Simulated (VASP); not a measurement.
# AgCl (Fm-3m) in VASP: notebook

The runs below take AgCl through single point, relaxation of cell and atoms, with PBE+D3(BJ).

All numbers are computed with VASP 6.6.1; they aren't measurements. Logs are shortened: lines on timing, memory, paths and dates and some standing lists are left out, and cuts for length are marked.

## Step 1: The cell of the first run

It takes space group Fm-3m (No. 225, cubic). Conventional cell: a = 5.511 Å, b = 5.511 Å, c = 5.511 Å, α = 90.00°, β = 90.00°, γ = 90.00°. Within 3.6 Å of Ag (site symmetry m-3m) lie 6 Cl at 2.76 Å. Within 3.6 Å of Cl (site symmetry m-3m) lie 6 Ag at 2.76 Å.

## Step 2: Single point, PBE+D3(BJ)

File INCAR:

```
SYSTEM = AgCl
ALGO = Normal
EDIFF = 1E-6
ENCUT = 520
GGA = PE
ISIF = 2
ISMEAR = 0
IVDW = 12
LASPH = .TRUE.
LCHARG = .FALSE.
LREAL = .FALSE.
LWAVE = .FALSE.
NBANDS = 16
NELM = 80
PREC = Accurate
SIGMA = 0.01
```

File KPOINTS:

```
k-points
0
G
  8 8 8
  0 0 0
```

File POSCAR:

```
AgCl
1.0
    0.0000000000      2.7554153869      2.7554153869
    2.7554153869      0.0000000000      2.7554153869
    2.7554153869      2.7554153869      0.0000000000
Ag Cl
1 1
Direct
    0.0000000000      0.0000000000      0.0000000000
    0.5000000000      0.5000000000      0.5000000000
```

Potentials or basis: VASP PAW PBE potentials, release 64 (Ag, Cl).

Command:

```sh
$ cat potpaw_PBE.64/Ag/POTCAR potpaw_PBE.64/Cl/POTCAR > POTCAR
$ mpirun -np 1 vasp_std > vasp.out
```

OUTCAR:

```text
SYSTEM = AgCl
   EDIFF = 1E-6
   ENCUT = 520
   GGA = PE
   ISIF = 2
   ISMEAR = 0
   IVDW = 12
   LASPH = .TRUE.
   LREAL = .FALSE.
   NELM = 80
   PREC = Accurate
 IVDW          = 12

 ion  position               nearest neighbor table
   1  0.000  0.000  0.000-   2 2.76   2 2.76   2 2.76   2 2.76   2 2.76   2 2.76
   2  0.500  0.500  0.500-   1 2.76   1 2.76   1 2.76   1 2.76   1 2.76   1 2.76

  LATTYP: Found a face centered cubic cell.
 ALAT       =     5.5108307738

  Lattice vectors:

 A1 = (   0.0000000000,   2.7554153869,   2.7554153869)
 A2 = (   2.7554153869,   0.0000000000,   2.7554153869)
 A3 = (   2.7554153869,   2.7554153869,   0.0000000000)

Analysis of symmetry for initial positions (statically):
=====================================================================
 Subroutine PRICEL returns:
 Original cell was already a primitive cell.

 Routine SETGRP: Setting up the symmetry group for a
 face centered cubic supercell.

 Subroutine GETGRP returns: Found 48 space group operations
 (whereof 48 operations were pure point group operations)
 out of a pool of 48 trial point group operations.

The static configuration has the point symmetry O_h .

Analysis of symmetry for dynamics (positions and initial velocities):
=====================================================================
 Subroutine PRICEL returns:
 Original cell was already a primitive cell.

 Routine SETGRP: Setting up the symmetry group for a
 face centered cubic supercell.

 Subroutine GETGRP returns: Found 48 space group operations
 (whereof 48 operations were pure point group operations)
 out of a pool of 48 trial point group operations.

The dynamic configuration has the point symmetry O_h .

 Subroutine INISYM returns: Found 48 space group operations
 (whereof 48 operations are pure point group operations),
 and found     1 'primitive' translations

----------------------------------------------------------------------------------------

                                     Primitive cell

  volume of cell :      41.8400

  direct lattice vectors                    reciprocal lattice vectors
     0.000000000  2.755415387  2.755415387    -0.181460843  0.181460843  0.181460843
     2.755415387  0.000000000  2.755415387     0.181460843 -0.181460843  0.181460843
     2.755415387  2.755415387  0.000000000     0.181460843  0.181460843 -0.181460843

  length of vectors
     3.896745810  3.896745810  3.896745810     0.314299400  0.314299400  0.314299400

  position of ions in fractional coordinates (direct lattice)
     0.000000000  0.000000000  0.000000000
     0.500000000  0.500000000  0.500000000

  ion indices of the primitive-cell ions
   primitive index   ion index
                 1           1
                 2           2

----------------------------------------------------------------------------------------

 KPOINTS: k-points

Automatic generation of k-mesh.
 Grid dimensions read from file:
 generate k-points for:    8    8    8

 Generating k-lattice:

  Cartesian coordinates                     Fractional coordinates (reciprocal lattice)
    -0.022682605  0.022682605  0.022682605     0.125000000  0.000000000  0.000000000
     0.022682605 -0.022682605  0.022682605     0.000000000  0.125000000  0.000000000
     0.022682605  0.022682605 -0.022682605     0.000000000  0.000000000  0.125000000

  Length of vectors
     0.039287425  0.039287425  0.039287425

  Shift w.r.t. Gamma in fractional coordinates (k-lattice)
     0.000000000  0.000000000  0.000000000

 Subroutine IBZKPT returns following result:
 ===========================================

 Found     29 irreducible k-points:

 Following reciprocal coordinates:
            Coordinates               Weight
  0.000000  0.000000  0.000000      1.000000
  0.125000  0.000000  0.000000      8.000000
  0.250000  0.000000  0.000000      8.000000
  0.375000  0.000000  0.000000      8.000000
  0.500000  0.000000  0.000000      4.000000
  0.125000  0.125000  0.000000      6.000000
[... 16 lines left out ...]
  0.500000  0.250000  0.125000     48.000000
 -0.375000  0.250000  0.125000     24.000000
 [... further k-points ...]
   k-points           NKPTS =     29   k-points in BZ     NKDIM =     29   number of bands    NBANDS=     16
   number of dos      NEDOS =    301   number of ions     NIONS =      2
   total plane-waves  NPLWV =  27000
   dimension x,y,z NGX =    30 NGY =   30 NGZ =   30
   dimension x,y,z NGXF=    60 NGYF=   60 NGZF=   60
   ions per type =               1   1
   NGX,Y,Z   is equivalent  to a cutoff of  12.80, 12.80, 12.80 a.u.
   NGXF,Y,Z  is equivalent  to a cutoff of  25.60, 25.60, 25.60 a.u.
 SYSTEM =  AgCl
   PREC   = accura    normal or accurate (medium, high low for compatibility)
   ISTART =      0    job   : 0-new  1-cont  2-samecut
   ICHARG =      2    charge: 1-file 2-atom 10-const
   ISPIN  =      1    spin polarized calculation?
   LNONCOLLINEAR =      F non collinear calculations
   LSORBIT =      F    spin-orbit coupling
   LASPH  =      T    aspherical Exc in radial PAW
   ENCUT  =  520.0 eV  38.22 Ry    6.18 a.u.   7.25  7.25  7.25*2*pi/ulx,y,z
   NELM   =     80;   NELMIN=  2; NELMDL= -5     # of ELM steps
   EDIFF  = 0.1E-05   stopping-criterion for ELM
   LREAL  =      F    real-space projection
   EDIFFG = 0.1E-04   stopping-criterion for IOM
   NSW    =      0    number of steps for IOM
   IBRION =     -1    ionic relax: 0-MD 1-quasi-New 2-CG
   NFREE  =      0    steps in history (QN), initial steepest desc. (CG)
   ISIF   =      2    stress and relaxation
   ISYM   =      2    0-nonsym 1-usesym 2-fastsym
   POTIM  = 0.5000    time-step for ionic-motion
   TEBEG  =    0.0;   TEEND  =   0.0 temperature during run
   PSTRESS=    0.0 pullay stress
   NELECT =      18.0000    total number of electrons
   NUPDOWN=      -1.0000    fix difference up-down
   EMIN   =  10.00;   EMAX   =-10.00  energy-range for DOS
   EFERMI =   0.00;   METHOD = LEGACY
   ISMEAR =     0;   SIGMA  =   0.01  broadening in eV -4-tet -1-fermi 0-gaus
   EFERMI_NEDOS =   21; number of points for ismear=-14 and -15
   IALGO  =     38    algorithm
   IMIX   =      4    mixing-type and parameters
     AMIX     =   0.40;   BMIX     =  1.00
     AMIX_MAG =   1.60;   BMIX_MAG =  1.00
  volume/ion in A,a.u.               =      20.92       141.17
  Fermi-wavevector in a.u.,A,eV,Ry     =   1.235858  2.335433 20.780792  1.527345
  Thomas-Fermi vector in A             =   2.370490
   LORBIT       =      0    0 simple, 1 ext, 2 COOP (PROOUT), +10 PAW based schemes
   GGA     = PE    functional components
   LHFCALC =     F    Hartree Fock is set to
   AEXX    =    0.0000 exact exchange contribution
   IVDW    =    12    specifies the selected vdW correction
   LEPSILON=     F    determine dielectric tensor
   LRPA    =     F    only Hartree local field effects (RPA)
 non-spin polarized calculation
 Gauss-broadening in eV      SIGMA  =   0.01
  energy-cutoff  :      520.00
  volume of cell :       41.84
 maximum number of plane-waves:      1158
 NGX is ok and might be reduce to    30
   NGX = 15   NGY = 15   NGZ = 15

 number of electron      18.0000005 magnetization

 Free energy of the ion-electron system (eV)
  ---------------------------------------------------
  ext. energy  EPLUGINS =         0.00000000
  ---------------------------------------------------
  free energy    TOTEN  =        -5.38401412 eV

  energy without entropy =       -5.38401412  energy(sigma->0) =       -5.38401412

 E-fermi :   4.1181     XC(G=0): -10.0667

 val. band max:        4.0641754792   @ k =   0.5000   0.0000   0.0000
 cond. band min:       4.9690801379   @ k =   0.0000   0.0000   0.0000
 fundamental gap:      0.9049046587
 Fermi energy:         4.1181028073

 k-point     1 :       0.0000    0.0000    0.0000
  band No.  band energies     occupation
      1     -11.2151      2.00000
      2       1.5459      2.00000
      3       1.5459      2.00000
      4       1.5459      2.00000
      5       1.5879      2.00000
      6       1.5879      2.00000
[... 8 lines left out ...]
     15      17.4962      0.00000
     16      17.4962      0.00000

 k-point     2 :       0.1250    0.0000    0.0000
  band No.  band energies     occupation
      1     -11.1520      2.00000
      2       0.8115      2.00000
      3       0.8732      2.00000
      4       0.8732      2.00000
      5       1.6029      2.00000
      6       1.6029      2.00000
[... 8 lines left out ...]
     15      16.1449      0.00000
     16      16.8564      0.00000

 k-point     3 :       0.2500    0.0000    0.0000
  band No.  band energies     occupation
      1     -10.9929      2.00000
      2      -0.2444      2.00000
      3       0.2840      2.00000
      4       0.2840      2.00000
      5       1.7347      2.00000
      6       1.7347      2.00000
[... 8 lines left out ...]
     15      16.3537      0.00000
     16      16.7361      0.00000

 k-point     4 :       0.3750    0.0000    0.0000
  band No.  band energies     occupation
      1     -10.8231      2.00000
      2      -1.0429      2.00000
      3      -0.0910      2.00000
      4      -0.0910      2.00000
      5       1.8721      2.00000
      6       1.8721      2.00000
[... 8 lines left out ...]
     15      17.2070      0.00000
     16      17.2070      0.00000
[... 324 lines left out ...]
 k-point    22 :       0.3750    0.2500    0.1250
  band No.  band energies     occupation
      1     -10.8959      2.00000
      2      -0.6329      2.00000
      3       0.1992      2.00000
      4       0.5715      2.00000
      5       1.6422      2.00000
      6       1.8561      2.00000
[... 8 lines left out ...]
     15      18.2408      0.00000
     16      19.5575      0.00000

 k-point    23 :       0.5000    0.2500    0.1250
  band No.  band energies     occupation
      1     -10.7750      2.00000
      2      -0.8472      2.00000
      3      -0.1008      2.00000
      4       0.1593      2.00000
      5       1.7684      2.00000
      6       1.9392      2.00000
[... 8 lines left out ...]
     15      18.4616      0.00000
     16      19.3052      0.00000

 k-point    24 :      -0.3750    0.2500    0.1250
  band No.  band energies     occupation
      1     -10.7234      2.00000
      2      -0.9116      2.00000
      3      -0.1517      2.00000
      4      -0.1025      2.00000
      5       1.8625      2.00000
      6       1.9323      2.00000
[... 8 lines left out ...]
     15      17.6198      0.00000
     16      19.0816      0.00000

 [... further k-points ...]

------------------------ aborting loop because EDIFF is reached ----------------------------------------

 Edisp (eV)   -0.67594

 E8    (eV) :    -0.2713

  FORCE on cell =-STRESS in cart. coord.  units (eV):
  Direction    XX          YY          ZZ          XY          YZ          ZX
  --------------------------------------------------------------------------------------
  -------------------------------------------------------------------------------------
  Total      -0.04086    -0.04086    -0.04086     0.00000     0.00000     0.00000
  in kB      -1.56452    -1.56452    -1.56452     0.00000     0.00000     0.00000
  external pressure =       -1.56 kB  Pullay stress =        0.00 kB

 VOLUME and BASIS-vectors are now :
 -----------------------------------------------------------------------------
  energy-cutoff  :      520.00
  volume of cell :       41.84
      direct lattice vectors                 reciprocal lattice vectors
     0.000000000  2.755415387  2.755415387    -0.181460843  0.181460843  0.181460843
     2.755415387  0.000000000  2.755415387     0.181460843 -0.181460843  0.181460843
     2.755415387  2.755415387  0.000000000     0.181460843  0.181460843 -0.181460843

 POSITION                                       TOTAL-FORCE (eV/Angst)
 -----------------------------------------------------------------------------------
      0.00000      0.00000      0.00000         0.000000      0.000000     -0.000000
      2.75542      2.75542      2.75542        -0.000000      0.000000      0.000000
 -----------------------------------------------------------------------------------
    total drift:                               -0.000000      0.000000      0.000000

  FREE ENERGIE OF THE ION-ELECTRON SYSTEM (eV)
  ---------------------------------------------------
  free  energy   TOTEN  =        -6.0599569087 eV

  energy  without entropy=       -6.0599569087  energy(sigma->0) =       -6.05995691
```

Wall time 47 s (1 thread of Intel Xeon 8259CL, shared host); peak memory 0.18 GiB.

What came out:

```
Free energy                : -6.0600 eV
Pressure                   : -0.2 GPa
Band gap on the k mesh     : 0.90 eV (least direct gap 3.24 eV)
Dispersion energy per atom : -0.338 eV
```

## Step 3: Relaxation of cell and atoms, PBE+D3(BJ)

This run uses another cell than the first one, of 20.46 Å³/atom.

File INCAR:

```
PREC = Accurate
ENCUT = 600
EDIFF = 1E-6
ISMEAR = 0
SIGMA = 0.01
LREAL = False
LASPH = True
NELM = 60
ALGO = Normal
ISIF = 3
LWAVE = False
LCHARG = False
GGA = PE
IVDW = 12
IBRION = 2
NSW = 80
EDIFFG = -0.001
```

File KPOINTS:

```
regular mesh
0
Gamma
  8 8 8
```

File POSCAR:

```
AgCl
1.0
    0.0000000000      2.7350000000      2.7350000000
    2.7350000000      0.0000000000      2.7350000000
    2.7350000000      2.7350000000      0.0000000000
Ag Cl
1 1
Direct
    0.0000000000      0.0000000000      0.0000000000
    0.5000000000      0.5000000000      0.5000000000
```

Potentials or basis: VASP PAW PBE potentials, release 64 (Ag, Cl).

Command:

```sh
$ cat potpaw_PBE.64/Ag/POTCAR potpaw_PBE.64/Cl/POTCAR > POTCAR
$ mpirun -np 1 vasp_std > vasp.out
```

Wall time 64 s (1 thread of Intel Xeon 8259CL, shared host); peak memory 0.2 GiB.

It converged, with:

- Free energy: -6.0597 eV
- Relaxed volume: 20.87 Å³/atom
- Relaxed cell: a = 3.894 Å, b = 3.894 Å, c = 3.894 Å, α = 60.00°, β = 60.00°, γ = 60.00°
- Space group after relaxing (to 0.1 Å): Fm-3m (No. 225)
- Energy gained by relaxing: 1.3 meV/atom
- Ionic steps: 3
- Pressure after relaxing: 0.0 GPa
- Band gap on the k mesh: 0.91 eV (least direct gap 3.25 eV)
- Dispersion energy per atom: -0.339 eV

The path:
```
step  energy change (eV)  largest force (eV/Å)  pressure (GPa)  volume (Å³)
   1              0.0000                0.0000            1.06        40.92
   2             -0.0027                0.0000            0.01        41.73
   3             -0.0027                0.0000            0.00        41.74
```

Final structure:
```
CELL_PARAMETERS angstrom
0.00000 2.75318 2.75318
2.75318 0.00000 2.75318
2.75318 2.75318 0.00000
ATOMIC_POSITIONS crystal
Ag 0.00000 0.00000 0.00000
Cl 0.50000 0.50000 0.50000
```

Levels at points of the mesh, in eV from the valence-band top:
```
           k point  band 5  band 6  band 7  band 8  band 9  band 10  band 11  band 12  band 13
(0.00, 0.00, 0.00)   -2.49   -2.49   -2.41   -2.41   -2.41     0.91    10.85    10.85    10.85
(0.50, 0.00, 0.00)   -2.14   -2.14   -1.82    0.00    0.00     4.18     6.65     7.63     7.63
(0.50, 0.50, 0.00)   -2.87   -2.29   -2.02   -2.02   -1.92     2.35     7.99     8.70    11.62
```

A k mesh can miss the band edges. Zero-point motion and thermal expansion aren't in these numbers.
